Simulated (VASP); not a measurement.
# LaGeIr (I4_1md) in VASP: a series of runs

Runs on LaGeIr. Level: PBE. Tasks: single point.

Program: VASP 6.6.1. These are calculated values, not measurements. Logs are shortened: lines on timing, memory, paths and dates and some standing lists are left out, and cuts for length are marked.

**1. The crystal as given**

The structure is tetragonal, space group I4_1md (No. 109). The conventional cell has a = 4.375 Å, b = 4.375 Å, c = 14.235 Å, α = 90.00°, β = 90.00°, γ = 90.00°. Ir (site symmetry 2mm) has 3 Ge at 2.45 to 2.46 Å as nearest neighbours. La (site symmetry 2mm) has 6 Ir at 3.12 to 3.37 Å and 6 Ge at 3.27 to 3.29 Å as nearest neighbours. Around Ge (site symmetry 2mm) lie 3 Ir at 2.45 to 2.46 Å.

The cell comes from a database or a generator and needn't be the stable form of this composition.

**2. Single point, PBE**

Contents of INCAR:

```
SYSTEM = LaGeIr
PREC = Accurate ; ENCUT = 520
EDIFF = 1E-6 ; ISMEAR = 0
SIGMA = 0.011 ; LREAL = .FALSE.
LASPH = .TRUE. ; NELM = 60
ALGO = Normal ; ISIF = 2
LWAVE = .FALSE. ; LCHARG = .TRUE.
GGA = PE ; LELF = .TRUE.
LVHAR = .TRUE.
```

Contents of KPOINTS:

```
Automatic mesh
0
G
  9 9 9
  0 0 0
```

Contents of POSCAR:

```
LaGeIr
1.0
   -2.1873930700      2.1873930700      7.1175032000
    2.1873930700     -2.1873930700      7.1175032000
    2.1873930700      2.1873930700     -7.1175032000
Ir La Ge
2 2 2
Direct
    0.0881952000      0.0881952000      0.0000000000
    0.8381952000      0.3381952000      0.5000000000
    0.4943316900      0.4943316900      0.0000000000
    0.2443316900      0.7443316900      0.5000000000
    0.9154731100      0.9154731100      0.0000000000
    0.6654731100      0.1654731100      0.5000000000
```

Potentials or basis: VASP PAW PBE potentials, release 64 (Ir, La, Ge_d).

Command:

```
$ cat potpaw_PBE.64/Ir/POTCAR potpaw_PBE.64/La/POTCAR potpaw_PBE.64/Ge_d/POTCAR > POTCAR
$ mpirun -np 1 vasp_std > vasp.out
```

OUTCAR:

```text
SYSTEM = LaGeIr
   PREC = Accurate
   ENCUT = 520
   EDIFF = 1E-6
   ISMEAR = 0
   LREAL = .FALSE.
   LASPH = .TRUE.
   NELM = 60
   ISIF = 2
   GGA = PE

 ion  position               nearest neighbor table
   1  0.088  0.088  0.000-   6 2.45   6 2.45   5 2.46   4 3.12   4 3.12   3 3.37   3 3.37   3 3.37
                             3 3.37
   2  0.838  0.338  0.500-   5 2.45   5 2.45   6 2.46   3 3.12   3 3.12   4 3.37   4 3.37   4 3.37
                             4 3.37
   3  0.494  0.494  0.000-   2 3.12   2 3.12   6 3.27   6 3.27   5 3.29   5 3.29   5 3.29   5 3.29
                             1 3.37   1 3.37   1 3.37   1 3.37
   4  0.244  0.744  0.500-   1 3.12   1 3.12   5 3.27   5 3.27   6 3.29   6 3.29   6 3.29   6 3.29
                             2 3.37   2 3.37   2 3.37   2 3.37
   5  0.915  0.915  0.000-   2 2.45   2 2.45   1 2.46   4 3.27   4 3.27   3 3.29   3 3.29   3 3.29
                             3 3.29
   6  0.665  0.165  0.500-   1 2.45   1 2.45   2 2.46   3 3.27   3 3.27   4 3.29   4 3.29   4 3.29
                             4 3.29

  LATTYP: Found a body centered tetragonal cell.
 ALAT       =     4.3747861400
 C/A-ratio  =     3.2538748054

  Lattice vectors:

 A1 = (  -2.1873930700,   2.1873930700,   7.1175032000)
 A2 = (   2.1873930700,  -2.1873930700,   7.1175032000)
 A3 = (   2.1873930700,   2.1873930700,  -7.1175032000)

Analysis of symmetry for initial positions (statically):
=====================================================================
 Subroutine PRICEL returns:
 Original cell was already a primitive cell.

 Routine SETGRP: Setting up the symmetry group for a
 body centered tetragonal supercell.

 Subroutine GETGRP returns: Found  8 space group operations
 (whereof  4 operations were pure point group operations)
 out of a pool of 16 trial point group operations.

The static configuration has the point symmetry C_2v.
 The point group associated with its full space group is C_4v.

Analysis of symmetry for dynamics (positions and initial velocities):
=====================================================================
 Subroutine PRICEL returns:
 Original cell was already a primitive cell.

 Routine SETGRP: Setting up the symmetry group for a
 body centered tetragonal supercell.

 Subroutine GETGRP returns: Found  8 space group operations
 (whereof  4 operations were pure point group operations)
 out of a pool of 16 trial point group operations.

The dynamic configuration has the point symmetry C_2v.
 The point group associated with its full space group is C_4v.

 Subroutine INISYM returns: Found  8 space group operations
 (whereof  4 operations are pure point group operations),
 and found     1 'primitive' translations

----------------------------------------------------------------------------------------

                                     Primitive cell

  volume of cell :     136.2201

  direct lattice vectors                    reciprocal lattice vectors
    -2.187393070  2.187393070  7.117503200     0.000000000  0.228582602  0.070249354
     2.187393070 -2.187393070  7.117503200     0.228582602  0.000000000  0.070249354
     2.187393070  2.187393070 -7.117503200     0.228582602  0.228582602  0.000000000

  length of vectors
     7.760684808  7.760684808  7.760684808     0.239133807  0.239133807  0.323264616

  position of ions in fractional coordinates (direct lattice)
     0.088195200  0.088195200  0.000000000
     0.838195200  0.338195200  0.500000000
     0.494331690  0.494331690  0.000000000
     0.244331690  0.744331690  0.500000000
     0.915473110  0.915473110  0.000000000
     0.665473110  0.165473110  0.500000000

  ion indices of the primitive-cell ions
   primitive index   ion index
                 1           1
                 2           2
                 3           3
                 4           4
                 5           5
                 6           6

----------------------------------------------------------------------------------------

 KPOINTS: Automatic mesh

Automatic generation of k-mesh.
 Grid dimensions read from file:
 generate k-points for:    9    9    9

 Generating k-lattice:

  Cartesian coordinates                     Fractional coordinates (reciprocal lattice)
     0.000000000  0.025398067  0.007805484     0.111111111 -0.000000000  0.000000000
     0.025398067  0.000000000  0.007805484    -0.000000000  0.111111111  0.000000000
     0.025398067  0.025398067  0.000000000     0.000000000  0.000000000  0.111111111

  Length of vectors
     0.026570423  0.026570423  0.035918291

  Shift w.r.t. Gamma in fractional coordinates (k-lattice)
     0.000000000  0.000000000  0.000000000

 Subroutine IBZKPT returns following result:
 ===========================================

 Found     75 irreducible k-points:

 Following reciprocal coordinates:
            Coordinates               Weight
  0.000000  0.000000  0.000000      1.000000
  0.111111 -0.000000  0.000000      8.000000
  0.222222  0.000000 -0.000000      8.000000
  0.333333  0.000000 -0.000000      8.000000
  0.444444  0.000000 -0.000000      8.000000
  0.111111  0.111111  0.000000      8.000000
[... 16 lines left out ...]
 -0.333333  0.333333  0.000000      4.000000
  0.444444  0.444444 -0.000000      8.000000
 [... further k-points ...]
   k-points           NKPTS =     75   k-points in BZ     NKDIM =     75   number of bands    NBANDS=     40
   number of dos      NEDOS =    301   number of ions     NIONS =      6
   total plane-waves  NPLWV = 216000
   dimension x,y,z NGX =    60 NGY =   60 NGZ =   60
   dimension x,y,z NGXF=   120 NGYF=  120 NGZF=  120
   ions per type =               2   2   2
   NGX,Y,Z   is equivalent  to a cutoff of  12.85, 12.85, 12.85 a.u.
   NGXF,Y,Z  is equivalent  to a cutoff of  25.71, 25.71, 25.71 a.u.
 SYSTEM =  LaGeIr
   PREC   = accura    normal or accurate (medium, high low for compatibility)
   ISTART =      0    job   : 0-new  1-cont  2-samecut
   ICHARG =      2    charge: 1-file 2-atom 10-const
   ISPIN  =      1    spin polarized calculation?
   LNONCOLLINEAR =      F non collinear calculations
   LSORBIT =      F    spin-orbit coupling
   LASPH  =      T    aspherical Exc in radial PAW
   ENCUT  =  520.0 eV  38.22 Ry    6.18 a.u.  14.43 14.43 14.43*2*pi/ulx,y,z
   NELM   =     60;   NELMIN=  2; NELMDL= -5     # of ELM steps
   EDIFF  = 0.1E-05   stopping-criterion for ELM
   LREAL  =      F    real-space projection
   EDIFFG = 0.1E-04   stopping-criterion for IOM
   NSW    =      0    number of steps for IOM
   IBRION =     -1    ionic relax: 0-MD 1-quasi-New 2-CG
   NFREE  =      0    steps in history (QN), initial steepest desc. (CG)
   ISIF   =      2    stress and relaxation
   ISYM   =      2    0-nonsym 1-usesym 2-fastsym
   POTIM  = 0.5000    time-step for ionic-motion
   TEBEG  =    0.0;   TEEND  =   0.0 temperature during run
   PSTRESS=    0.0 pullay stress
   NELECT =      68.0000    total number of electrons
   NUPDOWN=      -1.0000    fix difference up-down
   EMIN   =  10.00;   EMAX   =-10.00  energy-range for DOS
   EFERMI =   0.00;   METHOD = LEGACY
   ISMEAR =     0;   SIGMA  =   0.01  broadening in eV -4-tet -1-fermi 0-gaus
   EFERMI_NEDOS =   21; number of points for ismear=-14 and -15
   IALGO  =     38    algorithm
   IMIX   =      4    mixing-type and parameters
     AMIX     =   0.40;   BMIX     =  1.00
     AMIX_MAG =   1.60;   BMIX_MAG =  1.00
  volume/ion in A,a.u.               =      22.70       153.21
  Fermi-wavevector in a.u.,A,eV,Ry     =   1.298666  2.454122 22.946668  1.686533
  Thomas-Fermi vector in A             =   2.429979
   LORBIT       =      0    0 simple, 1 ext, 2 COOP (PROOUT), +10 PAW based schemes
   GGA     = PE    functional components
   LHFCALC =     F    Hartree Fock is set to
   AEXX    =    0.0000 exact exchange contribution
   IVDW    =     0    specifies the selected vdW correction
   LEPSILON=     F    determine dielectric tensor
   LRPA    =     F    only Hartree local field effects (RPA)
 non-spin polarized calculation
 Gauss-broadening in eV      SIGMA  =   0.01
  energy-cutoff  :      520.00
  volume of cell :      136.22
 maximum number of plane-waves:      3715
 NGX is ok and might be reduce to    60
   NGX = 29   NGY = 29   NGZ = 29

 number of electron      68.0000005 magnetization

 Free energy of the ion-electron system (eV)
  ---------------------------------------------------
  ext. energy  EPLUGINS =         0.00000000
  ---------------------------------------------------
  free energy    TOTEN  =       -41.56811676 eV

  energy without entropy =      -41.56781043  energy(sigma->0) =      -41.56796360

 E-fermi :   7.8877     XC(G=0): -11.0106

 val. band max:        7.8743647265   @ k =   0.3333   0.2222   0.1111
 cond. band min:       7.8883488901   @ k =  -0.4444   0.3333  -0.0000
 fundamental gap:      0.0139841636
 Fermi energy:         7.8876680549

 k-point     1 :       0.0000    0.0000    0.0000
  band No.  band energies     occupation
      1     -24.5443      2.00000
      2     -24.5035      2.00000
      3     -16.1994      2.00000
      4     -16.1975      2.00000
      5     -16.1709      2.00000
      6     -16.1709      2.00000
[... 32 lines left out ...]
     39      10.0307      0.00000
     40      10.0317      0.00000

 k-point     2 :       0.1111   -0.0000    0.0000
  band No.  band energies     occupation
      1     -24.5418      2.00000
      2     -24.5032      2.00000
      3     -16.1991      2.00000
      4     -16.1972      2.00000
      5     -16.1710      2.00000
      6     -16.1709      2.00000
[... 935 lines left out ...]
     39      10.0950      0.00000
     40      10.1693      0.00000

 k-point    24 :       0.4444    0.4444   -0.0000
  band No.  band energies     occupation
      1     -24.5032      2.00000
      2     -24.5021      2.00000
      3     -16.1935      2.00000
      4     -16.1934      2.00000
      5     -16.1720      2.00000
      6     -16.1719      2.00000
[... 32 lines left out ...]
     39      10.1712      0.00000
     40      10.2076      0.00000

 [... further k-points ...]

------------------------ aborting loop because EDIFF is reached ----------------------------------------

  FORCE on cell =-STRESS in cart. coord.  units (eV):
  Direction    XX          YY          ZZ          XY          YZ          ZX
  --------------------------------------------------------------------------------------
  -------------------------------------------------------------------------------------
  Total        1.0901831      1.0901831      1.5555507      0.0000000      0.0000000      0.0000000
  in kB       12.8223814     12.8223814     18.2958849      0.0000000      0.0000000      0.0000000
  external PRESSURE =      14.6468826 kB  Pullay stress =       0.0000000 kB

 VOLUME and BASIS-vectors are now :
 -----------------------------------------------------------------------------
  energy-cutoff  :      520.00
  volume of cell :      136.22
      direct lattice vectors                 reciprocal lattice vectors
    -2.187393070  2.187393070  7.117503200     0.000000000  0.228582602  0.070249354
     2.187393070 -2.187393070  7.117503200     0.228582602  0.000000000  0.070249354
     2.187393070  2.187393070 -7.117503200     0.228582602  0.228582602  0.000000000

 POSITION                                       TOTAL-FORCE (eV/Angst)
 -----------------------------------------------------------------------------------
      0.00000      0.00000      1.25546         0.000000     -0.000000      0.016702
      0.00000      2.18739      4.81421        -0.000000      0.000000      0.016702
      0.00000      0.00000      7.03681         0.000000      0.000000      0.000691
      2.18739     -0.00000      3.47806         0.000000      0.000000      0.000691
      0.00000      0.00000     13.03177        -0.000000      0.000000     -0.017393
      0.00000      2.18739      2.35551         0.000000     -0.000000     -0.017393
 -----------------------------------------------------------------------------------
    total drift:                                0.000000      0.000000     -0.003070

  FREE ENERGIE OF THE ION-ELECTRON SYSTEM (eV)
  ---------------------------------------------------
  free  energy   TOTEN  =       -41.5681167638 eV

  energy  without entropy=      -41.5678104279  energy(sigma->0) =      -41.56796360
```

Run time: 26 min. Hardware: 1 thread of Intel Xeon Platinum 8488C (Sapphire Rapids), shared host; peak memory 0.79 GiB.

What came out:

- Free energy: -41.5681 eV
- Pressure: 1.5 GPa
- Largest force: 0.017 eV/Å
- Band gap on the k mesh: none (metal or under the smearing width)

Forces on the atoms (eV/Å):
```
Ir   0.000  0.000  0.017
Ir   0.000  0.000  0.017
La   0.000  0.000  0.001
La   0.000  0.000  0.001
Ge   0.000  0.000 -0.017
Ge   0.000  0.000 -0.017
```

**3. Single point, PBE**

Contents of INCAR:

```
SYSTEM = LaGeIr
PREC = Accurate
ENCUT = 520
EDIFF = 1E-6
ISMEAR = 0
SIGMA = 0.014
LREAL = .FALSE.
LASPH = .TRUE.
NELM = 80
ALGO = Normal
ISIF = 2
LWAVE = .FALSE.
LCHARG = .FALSE.
GGA = PE
NBANDS = 43
```

KPOINTS is that of step 2.

POSCAR is that of step 2.

Potentials or basis: VASP PAW PBE potentials, release 64 (Ir, La, Ge_d).

Command:

```
$ cat potpaw_PBE.64/Ir/POTCAR potpaw_PBE.64/La/POTCAR potpaw_PBE.64/Ge_d/POTCAR > POTCAR
$ mpirun -np 1 vasp_std > vasp.out
```

Run time: 11 min. Hardware: 1 thread of Intel Xeon 6975P-C (Granite Rapids), shared host; peak memory 0.78 GiB.

It converged, with:

| Item | Value |
| --- | --- |
| Free energy | -41.5682 eV |
| Pressure | 1.5 GPa |
| Largest force | 0.018 eV/Å |
| Band gap on the k mesh | none (metal or under the smearing width) |

Forces on the atoms (eV/Å):
```
Ir   0.000  0.000  0.017
Ir   0.000  0.000  0.017
La   0.000  0.000  0.000
La   0.000  0.000  0.000
Ge   0.000  0.000 -0.018
Ge   0.000  0.000 -0.018
```

Stress tensor (GPa, compression positive):
```
1.29 0.00 0.00
0.00 1.29 0.00
0.00 0.00 1.83
```

Levels at points of the mesh, in eV from the Fermi level:
| k point | band 31 | band 32 | band 33 | band 34 | band 35 | band 36 | band 37 | band 38 |
| --- | --- | --- | --- | --- | --- | --- | --- | --- |
| (0.00, 0.00, 0.00) | -1.64 | -0.42 | -0.42 | 0.63 | 0.64 | 0.64 | 1.06 | 1.36 |

Spin-orbit coupling is left out, which matters for the levels of Ir, La.

**4. Single point, PBE**

Contents of INCAR:

```
PREC = Accurate
ENCUT = 520
EDIFF = 1E-6
ISMEAR = 0
SIGMA = 0.013000000000000001
LREAL = F
LASPH = T
NELM = 80
ALGO = Normal
ISIF = 2
LWAVE = F
LCHARG = F
GGA = PE
NBANDS = 43
```

Contents of KPOINTS:

```
regular mesh
0
Gamma
  9 9 9
```

POSCAR is that of step 3.

Command:

```
$ cat potpaw_PBE.64/Ir/POTCAR potpaw_PBE.64/La/POTCAR potpaw_PBE.64/Ge_d/POTCAR > POTCAR
$ mpirun -np 1 vasp_std > vasp.out
```

Run time: 22 min. Hardware: 1 thread of Intel Xeon Platinum 8488C (Sapphire Rapids), shared host; peak memory 0.79 GiB.

The run converged. Its results:

```yaml
Free_energy: -41.5682 eV
Pressure: 1.5 GPa
Largest_force: 0.018 eV/Å
Band_gap_on_the_k_mesh: none (metal or under the smearing width)
```

Forces on the atoms (eV/Å):
```
Ir   0.000  0.000  0.017
Ir   0.000  0.000  0.017
La   0.000  0.000  0.000
La   0.000  0.000  0.000
Ge   0.000  0.000 -0.018
Ge   0.000  0.000 -0.018
```

Stress tensor (GPa, compression positive):
```
1.29 0.00 0.00
0.00 1.29 0.00
0.00 0.00 1.83
```

Levels at points of the mesh, in eV from the Fermi level:
```
           k point  band 32  band 33  band 34  band 35  band 36  band 37
(0.00, 0.00, 0.00)    -0.42    -0.42     0.63     0.64     0.64     1.06
```

The run has no spin-orbit coupling, so splittings on Ir, La are missing.

**5. Summary**

```csv
smearing,gap on the mesh (eV),pressure (GPa),largest force (eV/Å)
gaussian 0.011 eV,none,1.5,0.02
gaussian 0.014 eV,none,1.5,0.02
gaussian 0.013 eV,none,1.5,0.02
```

Alike in all rows: task single point; level PBE; potentials or basis VASP PAW PBE potentials, release 64 (Ir, La, Ge_d); no spin polarisation; cell as given; k mesh 9 × 9 × 9; cutoff (eV) 520.

Every run on the cell as given and a fine mesh finds a metal.

Absolute energies hang on the potentials; compare differences alone.
